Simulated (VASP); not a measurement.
# LiMg2 (P-62m) in VASP: a series of runs, part 2 of 2

VASP 6.6.1.

## 3. Single point, PBEsol

This run uses another cell than the first one, of 22.96 Å³/atom.

INCAR

```
PREC     = Accurate       # precision mode
ENCUT    = 520            # plane-wave cutoff, eV
EDIFF    = 1E-6           # SCF threshold, eV
ISMEAR   = 0              # smearing method
SIGMA    = 0.15           # smearing width, eV
LREAL    = F              # projectors in reciprocal space
LASPH    = T              # aspherical terms in the spheres
NELM     = 80             # most SCF steps
ALGO     = Normal         # electronic algorithm
ISIF     = 2              # what is computed and relaxed
LWAVE    = F              # write WAVECAR
LCHARG   = F              # write CHGCAR
GGA      = PS             # functional
NBANDS   = 16             # bands
```

KPOINTS

```
regular mesh
0
Gamma
  5 5 5
```

POSCAR

```
LiMg2
1.0
    5.5471208587      0.0000000000      0.0000000000
   -2.7735604294      4.8039474817      0.0000000000
    0.0000000000      0.0000000000      5.1699870453
Li Mg
2 4
Direct
    0.6666666667      0.3333333333      0.5000000000
    0.3333333333      0.6666666667      0.5000000000
    0.6614560000      0.0000000000      0.0000000000
    0.3385440000      0.3385440000      0.0000000000
    0.0000000000      0.6614560000      0.0000000000
    0.0000000000      0.0000000000      0.5000000000
```

Potentials or basis: VASP PAW PBE potentials, release 64 (Li_sv, Mg).

Run with:

```bash
> cat potpaw_PBE.64/Li_sv/POTCAR potpaw_PBE.64/Mg/POTCAR > POTCAR
> mpirun -np 1 vasp_std > vasp.out
```

OUTCAR:

```text
PREC = Accurate
   ENCUT = 520
   EDIFF = 1E-6
   ISMEAR = 0
   LREAL = F
   LASPH = T
   NELM = 80
   ISIF = 2
   GGA = PS

 ion  position               nearest neighbor table
   1  0.667  0.333  0.500-
   2  0.333  0.667  0.500-
   3  0.661  0.000  0.000-   5 3.18   4 3.18   5 3.18   4 3.18   6 3.20   6 3.20   4 3.25   5 3.25

   4  0.339  0.339  0.000-   3 3.18   3 3.18   5 3.18   5 3.18   6 3.20   6 3.20   5 3.25   3 3.25

   5  0.000  0.661  0.000-   3 3.18   3 3.18   4 3.18   4 3.18   6 3.20   6 3.20   4 3.25   3 3.25

   6  0.000  0.000  0.500-   4 3.20   4 3.20   5 3.20   5 3.20   3 3.20   3 3.20

  LATTYP: Found a hexagonal cell.
 ALAT       =     5.5471208587
 C/A-ratio  =     0.9320126922

  Lattice vectors:

 A1 = (   5.5471208587,   0.0000000000,   0.0000000000)
 A2 = (  -2.7735604294,   4.8039474817,   0.0000000000)
 A3 = (   0.0000000000,   0.0000000000,   5.1699870453)

Analysis of symmetry for initial positions (statically):
=====================================================================
[... 175 lines left out ...]
 fundamental gap:      0.0223502754
 Fermi energy:         1.6992229434

 k-point     1 :       0.0000    0.0000    0.0000
  band No.  band energies     occupation
      1     -44.0779      2.00000
      2     -44.0722      2.00000
      3      -4.2140      2.00000
      4       0.7060      2.00000
      5       1.3267      1.99956
      6       1.6789      1.15206
[... 262 lines left out ...]
      3      -1.9570      2.00000
      4      -1.6618      2.00000
      5      -0.8094      2.00000
      6      -0.4361      2.00000
[... 8 lines left out ...]
     15       7.8825      0.00000
     16       7.9684      0.00000

------------------------ aborting loop because EDIFF is reached ----------------------------------------

  FORCE on cell =-STRESS in cart. coord.  units (eV):
  Direction    XX          YY          ZZ          XY          YZ          ZX
  --------------------------------------------------------------------------------------
  -------------------------------------------------------------------------------------
  Total       -1.5863576     -1.5863576     -1.8608840      0.0000000      0.0000000      0.0000000
  in kB      -18.4482999    -18.4482992    -21.6408621      0.0000000      0.0000000      0.0000000
  external PRESSURE =     -19.5124871 kB  Pullay stress =       0.0000000 kB

 VOLUME and BASIS-vectors are now :
 -----------------------------------------------------------------------------
  energy-cutoff  :      520.00
  volume of cell :      137.77
      direct lattice vectors                 reciprocal lattice vectors
     5.547120859  0.000000000  0.000000000     0.180273700  0.104081071  0.000000000
    -2.773560429  4.803947482  0.000000000     0.000000000  0.208162142  0.000000000
     0.000000000  0.000000000  5.169987045     0.000000000  0.000000000  0.193424082

 POSITION                                       TOTAL-FORCE (eV/Angst)
 -----------------------------------------------------------------------------------
      2.77356      1.60132      2.58499         0.000000      0.000000      0.000000
     -0.00000      3.20263      2.58499         0.000000      0.000000      0.000000
      3.66918      0.00000      0.00000        -0.006019      0.000000      0.000000
      0.93897      1.62635      0.00000         0.003009      0.005212      0.000000
     -1.83459      3.17760      0.00000         0.003009     -0.005212      0.000000
      0.00000      0.00000      2.58499         0.000000      0.000000      0.000000
 -----------------------------------------------------------------------------------
    total drift:                               -0.000000      0.000000     -0.000000

  FREE ENERGIE OF THE ION-ELECTRON SYSTEM (eV)
  ---------------------------------------------------
  free  energy   TOTEN  =       -10.9987583475 eV

  energy  without entropy=      -10.9735892726  energy(sigma->0) =      -10.98617381
```

Wall time 50 s (1 thread of Intel Xeon Platinum 8259CL at 2.50GHz (Skylake/Cascade Lake), shared host); peak memory 0.25 GiB.

What came out:

| Property | Result |
| --- | --- |
| Free energy | -10.9988 eV |
| Largest force | 0.006 eV/Å |
| Band gap on the k mesh | zero (bands 7 and 8 overlap by 1.51 eV) |

Forces on the atoms (eV/Å):
```
Li   0.000  0.000  0.000
Li   0.000  0.000  0.000
Mg  -0.006  0.000  0.000
Mg   0.003  0.005  0.000
Mg   0.003 -0.005  0.000
Mg   0.000  0.000  0.000
```

Levels at points of the mesh, in eV from the Fermi level:
```
           k point  band 5  band 6  band 7  band 8  band 9  band 10
(0.00, 0.00, 0.00)   -0.37   -0.02   -0.02    0.26    0.26     0.60
```

Caveat: the cutoff is under 1.25 times the usual one of these potentials, so pressure, stress and relaxed cells hold a basis-set (Pulay) error; the PAW data sets were made with another functional, which shifts forces and pressure a little.

## 4. Single point, PBEsol

This run uses another cell than the first one, of 23.50 Å³/atom.

INCAR

```
SYSTEM = LiMg2
PREC     = Accurate       ! precision mode
ENCUT    = 520            ! plane-wave cutoff, eV
EDIFF    = 1E-6           ! SCF threshold, eV
ISMEAR   = 0              ! smearing method
SIGMA    = 0.15           ! smearing width, eV
LREAL    = .False.        ! projectors in reciprocal space
LASPH    = .True.         ! aspherical terms in the spheres
NELM     = 60             ! most SCF steps
ALGO     = Normal         ! electronic algorithm
ISIF     = 2              ! what is computed and relaxed
LWAVE    = .False.        ! write WAVECAR
LCHARG   = .True.         ! write CHGCAR
GGA      = PS             ! functional
LELF     = .True.         ! ELF
LVHAR    = .True.       
NBANDS   = 16             ! bands
```

KPOINTS

```
regular mesh
0
Gamma
  5 5 5
  0 0 0
```

Edit POSCAR of step 3 so:

```diff
@@ -2,5 +2,5 @@
 1.0
-    5.5471208587      0.0000000000      0.0000000000
-   -2.7735604294      4.8039474817      0.0000000000
-    0.0000000000      0.0000000000      5.1699870453
+    5.5897926961      0.0000000000      0.0000000000
+   -2.7948963480      4.8409023762      0.0000000000
+    0.0000000000      0.0000000000      5.2097577393
 Li Mg
```

Run with:

```bash
> cat potpaw_PBE.64/Li_sv/POTCAR potpaw_PBE.64/Mg/POTCAR > POTCAR
> mpirun -np 1 vasp_std > vasp.out
```

It took 54 s on 1 thread of Intel Xeon Platinum 8259CL at 2.50GHz (Skylake/Cascade Lake), shared host; peak memory 0.25 GiB.

It converged, with:

| Item | Value |
| --- | --- |
| Free energy | -10.9556 eV |
| Band gap on the k mesh | zero (bands 7 and 8 overlap by 1.49 eV) |

Levels at points of the mesh, in eV from the Fermi level:
| k point | band 4 | band 5 | band 6 | band 7 | band 8 | band 9 | band 10 | band 11 |
| --- | --- | --- | --- | --- | --- | --- | --- | --- |
| (0.00, 0.00, 0.00) | -0.97 | -0.40 | -0.02 | -0.02 | 0.24 | 0.24 | 0.59 | 0.66 |

Caveat: the cutoff is under 1.25 times the usual one of these potentials, so pressure, stress and relaxed cells hold a basis-set (Pulay) error; the PAW data sets were made with another functional, which shifts forces and pressure a little.

## 5. Overview

| cell | gap on the mesh (eV) | largest force (eV/Å) |
| --- | --- | --- |
| a = 5.504, b = 5.504, c = 5.130 Å, angles 90.0, 90.0, 120.0°, 6 atoms | none | 0.01 |
| a = 5.547, b = 5.547, c = 5.170 Å, angles 90.0, 90.0, 120.0°, 6 atoms | none | 0.01 |
| a = 5.590, b = 5.590, c = 5.210 Å, angles 90.0, 90.0, 120.0°, 6 atoms | none | - |

Alike in all rows: task single point; level PBEsol; potentials or basis VASP PAW PBE potentials, release 64 (Li_sv, Mg); no spin polarisation; k mesh 5 × 5 × 5; cutoff (eV) 520; smearing gaussian 0.15 eV.

Caveats: the cutoff is under 1.25 times the usual one of these potentials, so pressure, stress and relaxed cells hold a basis-set (Pulay) error; the PAW data sets were made with another functional, which shifts forces and pressure a little.

Absolute energies hang on the potentials; compare differences alone.

The gap in the log of VASP goes by the Fermi energy; the results here count the filled bands.